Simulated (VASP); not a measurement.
**HfBe2: cell size and functional**

Aim: relax HfBe2 at several levels of theory and compare the cells. The starting structure is a computed structure from the Materials Project. The first relaxation on each setting starts from this cell expanded by 3 % in volume.

Main program and level: VASP 6.6.1; Kohn-Sham DFT with plane waves and PAW; PBEsol, LDA, PBE, PBEsol + D3(BJ), r2SCAN and r2SCAN + rVV10.

**1. Starting point**

Symmetry: P6/mmm, No. 191, hexagonal system. Conventional cell: a = 3.780 Å, b = 3.780 Å, c = 3.170 Å, α = 90.00°, β = 90.00°, γ = 120.00°. Nearest to Hf lie 12 Be at 2.70 Å. Be has 3 Be at 2.18 Å and 6 Hf at 2.70 Å nearest. Farther neighbours are not listed.

As a file:

```cif
data_structure
_symmetry_space_group_name_H-M 'P 1'
_symmetry_Int_Tables_number 1
_cell_length_a 3.7795
_cell_length_b 3.7795
_cell_length_c 3.1700
_cell_angle_alpha 90.000
_cell_angle_beta 90.000
_cell_angle_gamma 120.000
_cell_volume 39.22
loop_
_atom_site_label
_atom_site_type_symbol
_atom_site_fract_x
_atom_site_fract_y
_atom_site_fract_z
_atom_site_occupancy
Hf1 Hf 0.00000 0.00000 0.00000 1
Be2 Be 0.66667 0.33333 0.50000 1
Be3 Be 0.33333 0.66667 0.50000 1
```

**2. Relaxation with PBEsol**

PBEsol restores the gradient expansion of exchange and is tuned for the cells of solids. This run starts from the cell of an earlier relaxation, which isn't shown; the restart sets up the plane waves anew.

Input file INCAR:

```
SYSTEM = HfBe2
PREC = Accurate
ENCUT = 450
EDIFF = 1E-06
NELM = 100
ISMEAR = 1
SIGMA = 0.15
LREAL = .FALSE.
ALGO = Normal
GGA = PS
NBANDS = 13
LASPH = .TRUE.
LORBIT = 11
LWAVE = .FALSE.
LCHARG = .FALSE.
KPAR = 4
IBRION = 2
NSW = 50
ISIF = 3
EDIFFG = -0.006
```

Input file POSCAR:

```
HfBe2
1.0
    3.7605492596      0.0000000000      0.0000000000
   -1.8802746297      3.2567311909      0.0000000000
    0.0000000000      0.0000000000      3.1452506336
Hf Be
1 2
Direct
    0.0000000000      0.0000000000      0.0000000000
    0.6666666667      0.3333333333      0.5000000000
    0.3333333333      0.6666666667      0.5000000000
```

Input file KPOINTS:

```
Automatic mesh
0
Gamma
12 12 12
0 0 0
```

Potentials, in the order of the species: Hf_pv and Be (PBE family, release 64).

The run is started by

```console
$ mpirun -np 4 vasp_std
```

The program printed:

```text
[banner, memory and clock lines left out]
running    4 mpi-ranks, on    1 nodes
 distrk:  each k-point on    1 cores,    4 groups
 distr:  one band on    1 cores,    1 groups

 POSCAR found type information on POSCAR HfBe
 POSCAR found :  2 types and       3 ions
|                                                                             |
|               ----> ADVICE to this user running VASP <----                  |
|                                                                             |
|     You enforced a specific xc type in the INCAR file but a different       |
|     [... a line on the potential file left out ...]
|     I HOPE YOU KNOW WHAT YOU ARE DOING!                                     |
|                                                                             |

 LDA part: xc-table for (Slater+PW92), standard interpolation
 POSCAR, INCAR and KPOINTS ok, starting setup
 FFT: planning ... GRIDC
 FFT: planning ... GRID_SOFT
 FFT: planning ... GRID
 WAVECAR not read
 entering main loop
       N       E                     dE             d eps       ncg     rms          rms(c)
DAV:   1     0.163678026065E+02    0.16368E+02   -0.64794E+03  3458   0.861E+02
DAV:   2    -0.196330815916E+02   -0.36001E+02   -0.34171E+02  4353   0.184E+02
DAV:   3    -0.208179037289E+02   -0.11848E+01   -0.11673E+01  4713   0.250E+01
DAV:   4    -0.208296520235E+02   -0.11748E-01   -0.11724E-01  4043   0.301E+00
DAV:   5    -0.208298029547E+02   -0.15093E-03   -0.15091E-03  4759   0.296E-01    0.505E+01
DAV:   6    -0.191440664670E+02    0.16857E+01   -0.28021E+00  4023   0.960E+00    0.356E+01
DAV:   7    -0.190554052871E+02    0.88661E-01   -0.14016E+00  4353   0.710E+00    0.648E+00
DAV:   8    -0.189838290796E+02    0.71576E-01   -0.35481E-01  3808   0.345E+00    0.686E-01
DAV:   9    -0.189823053227E+02    0.15238E-02   -0.16898E-02  4291   0.102E+00    0.347E-01
DAV:  10    -0.189822400579E+02    0.65265E-04   -0.55784E-04  4313   0.162E-01    0.254E-01
DAV:  11    -0.189822392253E+02    0.83252E-06   -0.68534E-05  4370   0.505E-02    0.314E-02
DAV:  12    -0.189822379094E+02    0.13160E-05   -0.78499E-06  4188   0.180E-02    0.191E-02
DAV:  13    -0.189822382289E+02   -0.31959E-06   -0.30678E-07  2424   0.418E-03
   1 F= -.18982238E+02 E0= -.18982205E+02  d E =-.189822E+02
 curvature:   0.00 expect dE= 0.000E+00 dE for cont linesearch  0.000E+00
 trial: gam= 0.00000 g(F)=  0.110E-50 g(S)=  0.872E-05 ort = 0.000E+00 (trialstep = 0.100E+01)
 search vector abs. value=  0.872E-05
 bond charge predicted
       N       E                     dE             d eps       ncg     rms          rms(c)
DAV:   1    -0.189822545282E+02   -0.16619E-04   -0.43346E-04  3578   0.161E-01    0.581E-02
DAV:   2    -0.189822460621E+02    0.84661E-05   -0.15074E-05  4184   0.333E-02    0.174E-02
DAV:   3    -0.189822433276E+02    0.27345E-05   -0.57256E-06  4158   0.170E-02    0.109E-02
DAV:   4    -0.189822431851E+02    0.14247E-06   -0.37082E-07  1974   0.492E-03
   2 F= -.18982243E+02 E0= -.18982209E+02  d E =-.495618E-05
 trial-energy change:   -0.000005  1 .order   -0.000005   -0.000009   -0.000000
 step:   1.0472(harm=  1.0472)  dis= 0.00000  next Energy=   -18.982243 (dE=-0.457E-05)
 reached required accuracy - stopping structural energy minimisation
```

It took 9.6 s on 4 MPI ranks of Intel Xeon 6975P-C (Granite Rapids), shared host; peak memory 0.73 GiB.

The logs omit lines about the potential files and the build; timing stands in the text.

OUTCAR, selected parts (step 2):

```text
ion  position               nearest neighbor table
   1  0.000  0.000  0.000-   2 2.68   3 2.68   2 2.68   3 2.68   3 2.68   3 2.68   2 2.68   2 2.68
                             2 2.68   2 2.68   3 2.68   3 2.68
   2  0.667  0.333  0.500-   3 2.17   3 2.17   3 2.17   1 2.68   1 2.68   1 2.68   1 2.68   1 2.68
                             1 2.68
   3  0.333  0.667  0.500-   2 2.17   2 2.17   2 2.17   1 2.68   1 2.68   1 2.68   1 2.68   1 2.68
                             1 2.68

  LATTYP: Found a hexagonal cell.
 ALAT       =     3.7605492596
 C/A-ratio  =     0.8363806499

 Subroutine GETGRP returns: Found 24 space group operations
 (whereof 24 operations were pure point group operations)

The static configuration has the point symmetry D_6h.

 Found    133 irreducible k-points:

   k-points           NKPTS =    133   k-points in BZ     NKDIM =    133   number of bands    NBANDS=     13

   dimension x,y,z NGX =    28 NGY =   28 NGZ =   24
   dimension x,y,z NGXF=    56 NGYF=   56 NGZF=   48

   ENCUT  =  450.0 eV  33.07 Ry    5.75 a.u.   6.50  6.50  5.44*2*pi/ulx,y,z

   NELECT =      14.0000    total number of electrons

 k-points in reciprocal lattice and weights: Automatic mesh
   0.00000000  0.00000000  0.00000000       0.001
   0.08333333 -0.00000000  0.00000000       0.003
   0.16666667 -0.00000000  0.00000000       0.003
   0.25000000 -0.00000000  0.00000000       0.003
   0.33333333 -0.00000000  0.00000000       0.003
   0.41666667 -0.00000000  0.00000000       0.003
   0.50000000 -0.00000000  0.00000000       0.002
   0.08333333  0.08333333  0.00000000       0.003
   0.16666667  0.08333333  0.00000000       0.007
[...]
0.33333333  0.25000000  0.50000000       0.007
   0.33333333  0.33333333  0.50000000       0.001

 average (electrostatic) potential at core
       1 -36.6693       2 -33.7017       3 -33.7017

 E-fermi :   4.5402

 k-point     1 :       0.0000    0.0000    0.0000
  band No.  band energies     occupation
    ...
      3     -24.9587      2.00000
      4      -3.5490      2.00000
      5       3.4703      2.00000
      6       3.4703      2.00000
      7       4.0773      2.00011
      8       8.4726      0.00000
      9       9.2149      0.00000
     10       9.2149      0.00000
     11      10.3079      0.00000
     12      10.3079      0.00000
    ...

 k-point     2 :       0.0833   -0.0000    0.0000
  band No.  band energies     occupation
    ...
      3     -24.9578      2.00000
      4      -3.4409      2.00000
      5       3.2887      2.00000
      6       3.5404      2.00000
      7       4.0820      2.00014
      8       7.9390      0.00000
      9       9.1830      0.00000
     10       9.8691      0.00000
     11       9.9071      0.00000
     12      10.0468      0.00000
    ...

 k-point     3 :       0.1667   -0.0000    0.0000
  band No.  band energies     occupation
    ...
      3     -24.9553      2.00000
      4      -3.1249      2.00000
      5       2.8197      2.00000
      6       3.7386      2.00000
      7       4.0795      2.00012
      8       7.2888     -0.00000
      9       9.0977      0.00000
     10       9.1630      0.00000
     11       9.5246      0.00000
     12      10.8414      0.00000
    ...

  Total        0.0082199      0.0082199     -0.0029396      0.0000000     -0.0000000      0.0000000
  in kB        0.3420475      0.3420475     -0.1223240      0.0000000     -0.0000000      0.0000000
  external PRESSURE =       0.1872570 kB  Pullay stress =       0.0000000 kB

  energy-cutoff  :      450.00
  volume of cell :       38.50
      direct lattice vectors                 reciprocal lattice vectors
     3.760390501 -0.000000000  0.000000000     0.265929828  0.153534658  0.000000000
    -1.880195250  3.256593701 -0.000000000     0.000000000  0.307069316  0.000000000
    -0.000000000 -0.000000000  3.144087588    -0.000000000  0.000000000  0.318057297

 POSITION                                       TOTAL-FORCE (eV/Angst)
 -----------------------------------------------------------------------------------
      3.76039     -0.00000      0.00000         0.000000      0.000000     -0.000000
      1.88020      1.08553      1.57204        -0.000000      0.000000     -0.000000
     -0.00000      2.17106      1.57204         0.000000     -0.000000      0.000000
 -----------------------------------------------------------------------------------
    total drift:                                0.000000      0.000000     -0.000000

  FREE ENERGIE OF THE ION-ELECTRON SYSTEM (eV)
  ---------------------------------------------------
  free  energy   TOTEN  =       -18.9822431851 eV

  energy  without entropy=      -18.9821407005  energy(sigma->0) =      -18.98220902

 reached required accuracy - stopping structural energy minimisation

 total charge
# of ion       s       p       d       tot
------------------------------------------
    1        0.329   6.524   1.560   8.413
    2        0.462   0.697   0.000   1.158
    3        0.462   0.697   0.000   1.158
--------------------------------------------------
tot          1.252   7.918   1.560  10.729

[... 3 further parts left out ...]
```

CONTCAR:

```
HfBe2
   1.00000000000000
     3.7603905005016132   -0.0000000000000049    0.0000000000000000
    -1.8801952501508150    3.2565937014877298   -0.0000000000000000
    -0.0000000000000000   -0.0000000000000000    3.1440875878559598
  Hf              Be
     1     2
Direct
     1.0000000000000000    0.0000000000000000    0.0000000000000000
     0.6666666667000030    0.3333333332999970    0.5000000000000000
     0.3333333332999970    0.6666666667000030    0.5000000000000000
```

The PAW data sets were made with PBE, which is usual practice but a small mismatch for other functionals. The run keeps the 24 symmetry operations of its start, so it cannot find a distortion of lower symmetry.

With PBEsol the relaxed cell holds 12.834 Å³ an atom, -1.82 % against the starting cell, with a = 3.760 Å and c = 3.144 Å.

**3. Relaxation with LDA**

LDA, the lowest rung, knows the local density alone. This run starts from the cell of an earlier relaxation, which isn't shown; the restart sets up the plane waves anew.

INCAR: that of step 2 with these lines changed.

```diff
@@ -9,3 +9,3 @@
 ALGO = Normal
-GGA = PS
+GGA = CA
 NBANDS = 13
```

Input file POSCAR:

```
HfBe2
1.0
    3.7242646872      0.0000000000      0.0000000000
   -1.8621323435      3.2253078295      0.0000000000
    0.0000000000      0.0000000000      3.1222600423
Hf Be
1 2
Direct
    0.0000000000      0.0000000000      0.0000000000
    0.6666666667      0.3333333333      0.5000000000
    0.3333333333      0.6666666667      0.5000000000
```

KPOINTS is that of step 2.

Potentials, in the order of the species: Hf_pv and Be (LDA family, release 64).

The run is started by

```console
$ mpirun -np 4 vasp_std
```

The program printed:

```text
[banner, memory and clock lines left out]
running    4 mpi-ranks, on    1 nodes
[...]
LDA part: xc-table for (Slater(with rela. corr.)+CA(PZ))
 , standard interpolation
 POSCAR, INCAR and KPOINTS ok, starting setup
[...]
entering main loop
       N       E                     dE             d eps       ncg     rms          rms(c)
DAV:   1     0.148649130148E+02    0.14865E+02   -0.65150E+03  3458   0.865E+02
DAV:   2    -0.205456476688E+02   -0.35411E+02   -0.33624E+02  4352   0.174E+02
DAV:   3    -0.215847735112E+02   -0.10391E+01   -0.10291E+01  4583   0.212E+01
DAV:   4    -0.215907083056E+02   -0.59348E-02   -0.59307E-02  4018   0.204E+00
[...]
DAV:  11    -0.195319682842E+02    0.11586E-05   -0.68572E-05  4173   0.472E-02    0.457E-02
DAV:  12    -0.195319659254E+02    0.23588E-05   -0.10604E-05  4133   0.193E-02    0.209E-02
DAV:  13    -0.195319658678E+02    0.57632E-07   -0.38498E-07  2167   0.424E-03
   1 F= -.19531966E+02 E0= -.19531948E+02  d E =-.195320E+02
[...]
reached required accuracy - stopping structural energy minimisation
```

It took 6.6 s on 4 MPI ranks; peak memory 0.66 GiB.

From OUTCAR (step 3):

```text
  Total        0.0024393      0.0024393     -0.0031040      0.0000000      0.0000000      0.0000000
  in kB        0.1042081      0.1042081     -0.1326008      0.0000000      0.0000000      0.0000000
  external PRESSURE =       0.0252718 kB  Pullay stress =       0.0000000 kB

 POSITION                                       TOTAL-FORCE (eV/Angst)
 -----------------------------------------------------------------------------------
      0.00000      0.00000      0.00000        -0.000000      0.000000     -0.000000
      1.86213      1.07510      1.56113         0.000000      0.000000      0.000000
     -0.00000      2.15021      1.56113         0.000000     -0.000000     -0.000000
 -----------------------------------------------------------------------------------
    total drift:                               -0.000000      0.000000      0.000000

  FREE ENERGIE OF THE ION-ELECTRON SYSTEM (eV)
  ---------------------------------------------------
  free  energy   TOTEN  =       -19.5319658678 eV

  energy  without entropy=      -19.5319116229  energy(sigma->0) =      -19.53194779

[... 2 parts as in an earlier step ...]

[... 2 further parts left out ...]
[key lines of the parts left out:]
E-fermi :   4.6105
```

With LDA the relaxed cell holds 12.501 Å³ an atom, -4.36 % against the starting cell, with a = 3.724 Å and c = 3.122 Å. That is -2.59 % from PBEsol.

**4. Relaxation with PBE**

PBE, the usual starting point, adds the gradient of the density. This run starts from the cell of an earlier relaxation, which isn't shown; the restart sets up the plane waves anew.

INCAR: that of step 3 with these lines changed.

```diff
@@ -9,3 +9,3 @@
 ALGO = Normal
-GGA = CA
+GGA = PE
 NBANDS = 13
```

Input file POSCAR:

```
HfBe2
1.0
    3.7801269532      0.0000000000      0.0000000000
   -1.8900634765      3.2736859709      0.0000000000
    0.0000000000      0.0000000000      3.1806124030
Hf Be
1 2
Direct
    0.0000000000      0.0000000000      0.0000000000
    0.6666666667      0.3333333333      0.5000000000
    0.3333333333      0.6666666667      0.5000000000
```

KPOINTS is that of step 3.

The projector-augmented-wave data sets are Hf_pv and Be (PBE family, release 64).

The run is started by

```console
$ mpirun -np 4 vasp_std
```

The program printed:

```text
[banner, memory and clock lines left out]
running    4 mpi-ranks, on    1 nodes
[...]
LDA part: xc-table for (Slater+PW92), standard interpolation
 POSCAR, INCAR and KPOINTS ok, starting setup
[...]
entering main loop
       N       E                     dE             d eps       ncg     rms          rms(c)
DAV:   1     0.167335938898E+02    0.16734E+02   -0.65536E+03  3458   0.866E+02
DAV:   2    -0.187982657393E+02   -0.35532E+02   -0.33657E+02  4420   0.180E+02
DAV:   3    -0.199599500249E+02   -0.11617E+01   -0.11471E+01  4667   0.245E+01
DAV:   4    -0.199720644795E+02   -0.12114E-01   -0.12105E-01  4101   0.304E+00
[...]
DAV:  10    -0.179617324935E+02    0.39214E-04   -0.58857E-04  4383   0.164E-01    0.276E-01
DAV:  11    -0.179617338518E+02   -0.13582E-05   -0.54460E-05  4338   0.472E-02    0.264E-02
DAV:  12    -0.179617328963E+02    0.95548E-06   -0.50608E-06  4271   0.141E-02
   1 F= -.17961733E+02 E0= -.17961670E+02  d E =-.179617E+02
[...]
reached required accuracy - stopping structural energy minimisation
```

Elapsed: 6.8 s, on 4 MPI ranks; peak memory 0.73 GiB; 24 s of CPU time.

Parts of OUTCAR (step 4):

```text
  Total       -0.0108820     -0.0108820     -0.0161969     -0.0000000     -0.0000000      0.0000000
  in kB       -0.4429599     -0.4429599     -0.6593097     -0.0000000     -0.0000000      0.0000000
  external PRESSURE =      -0.5150765 kB  Pullay stress =       0.0000000 kB

 POSITION                                       TOTAL-FORCE (eV/Angst)
 -----------------------------------------------------------------------------------
      0.00000      0.00000      0.00000         0.000000      0.000000      0.000000
      1.89006      1.09123      1.59031         0.000000     -0.000000     -0.000000
     -0.00000      2.18246      1.59031        -0.000000      0.000000      0.000000
 -----------------------------------------------------------------------------------
    total drift:                               -0.000000      0.000000      0.000000

  FREE ENERGIE OF THE ION-ELECTRON SYSTEM (eV)
  ---------------------------------------------------
  free  energy   TOTEN  =       -17.9617328963 eV

  energy  without entropy=      -17.9615447112  energy(sigma->0) =      -17.96167017

[... 2 parts as in an earlier step ...]

[... 2 further parts left out ...]
[key lines of the parts left out:]
E-fermi :   4.5116
```

With PBE the relaxed cell holds 13.120 Å³ an atom, +0.37 % against the starting cell, with a = 3.780 Å and c = 3.181 Å. That is +2.23 % from PBEsol.

**5. Relaxation with PBEsol + D3(BJ)**

D3 with Becke-Johnson damping keeps a finite attraction at short range. This run starts from the cell of an earlier relaxation, which isn't shown; the restart sets up the plane waves anew.

INCAR: that of step 4 with these lines changed.

```diff
@@ -9,3 +9,4 @@
 ALGO = Normal
-GGA = PE
+GGA = PS
+IVDW = 12
 NBANDS = 13
```

Input file POSCAR:

```
HfBe2
1.0
    3.7146952802      0.0000000000      0.0000000000
   -1.8573476400      3.2170204799      0.0000000000
    0.0000000000      0.0000000000      3.1132242027
Hf Be
1 2
Direct
    0.0000000000      0.0000000000      0.0000000000
    0.6666666667      0.3333333333      0.5000000000
    0.3333333333      0.6666666667      0.5000000000
```

KPOINTS is that of step 4.

The run is started by

```console
$ mpirun -np 4 vasp_std
```

The program printed:

```text
[banner, memory and clock lines left out]
running    4 mpi-ranks, on    1 nodes
[...]
[... a notice as in an earlier step ...]

 LDA part: xc-table for (Slater+PW92), standard interpolation
 POSCAR, INCAR and KPOINTS ok, starting setup
[...]
entering main loop
       N       E                     dE             d eps       ncg     rms          rms(c)
DAV:   1     0.166900810833E+02    0.16690E+02   -0.65588E+03  3458   0.867E+02
DAV:   2    -0.196646279798E+02   -0.36355E+02   -0.34465E+02  4342   0.185E+02
DAV:   3    -0.208088260876E+02   -0.11442E+01   -0.11254E+01  4707   0.248E+01
DAV:   4    -0.208207511406E+02   -0.11925E-01   -0.11905E-01  4111   0.298E+00
[...]
DAV:  11    -0.189624632163E+02    0.14202E-05   -0.67139E-05  4336   0.499E-02    0.356E-02
DAV:  12    -0.189624619400E+02    0.12763E-05   -0.74532E-06  4203   0.179E-02    0.207E-02
DAV:  13    -0.189624622757E+02   -0.33568E-06   -0.30255E-07  2264   0.414E-03
   1 F= -.20060978E+02 E0= -.20060955E+02  d E =-.200610E+02
[...]
reached required accuracy - stopping structural energy minimisation
```

Run time: 6.8 s. Hardware: 4 MPI ranks; peak memory 0.77 GiB.

OUTCAR, selected parts (step 5):

```text
 Edisp (eV)   -1.09852

  Total       0.00594     0.00594     0.00062     0.00000    -0.00000     0.00000
  in kB       0.25580     0.25580     0.02657     0.00000    -0.00000     0.00000
  external pressure =        0.18 kB  Pullay stress =        0.00 kB

 POSITION                                       TOTAL-FORCE (eV/Angst)
 -----------------------------------------------------------------------------------
      0.00000      0.00000      0.00000        -0.000000      0.000000      0.000000
      1.85735      1.07234      1.55661        -0.000000     -0.000000      0.000000
     -0.00000      2.14468      1.55661         0.000000      0.000000     -0.000000
 -----------------------------------------------------------------------------------
    total drift:                               -0.000000      0.000000      0.000000

  FREE ENERGIE OF THE ION-ELECTRON SYSTEM (eV)
  ---------------------------------------------------
  free  energy   TOTEN  =       -20.0609779726 eV

  energy  without entropy=      -20.0609089138  energy(sigma->0) =      -20.06095495

[... 2 parts as in an earlier step ...]

[... 2 further parts left out ...]
[key lines of the parts left out:]
E-fermi :   4.7425
```

With PBEsol + D3(BJ) the relaxed cell holds 12.401 Å³ an atom, -5.13 % against the starting cell, with a = 3.715 Å and c = 3.113 Å. That is -3.37 % from PBEsol.

(Part 1 of 2 ends here.)

[Lines on the potential files, build, host, timing and source positions are cut from VASP's logs without a mark.]

[Logs are printed without paths, hosts, clocks, repeated set-up lines and the standing remarks that a program may print on its own settings, such as how far it seeks lower states.]

[Hosts, paths, dates, database ids (printed as entryN), source tags and the programs' standing remarks are cut or masked in the printed files.]
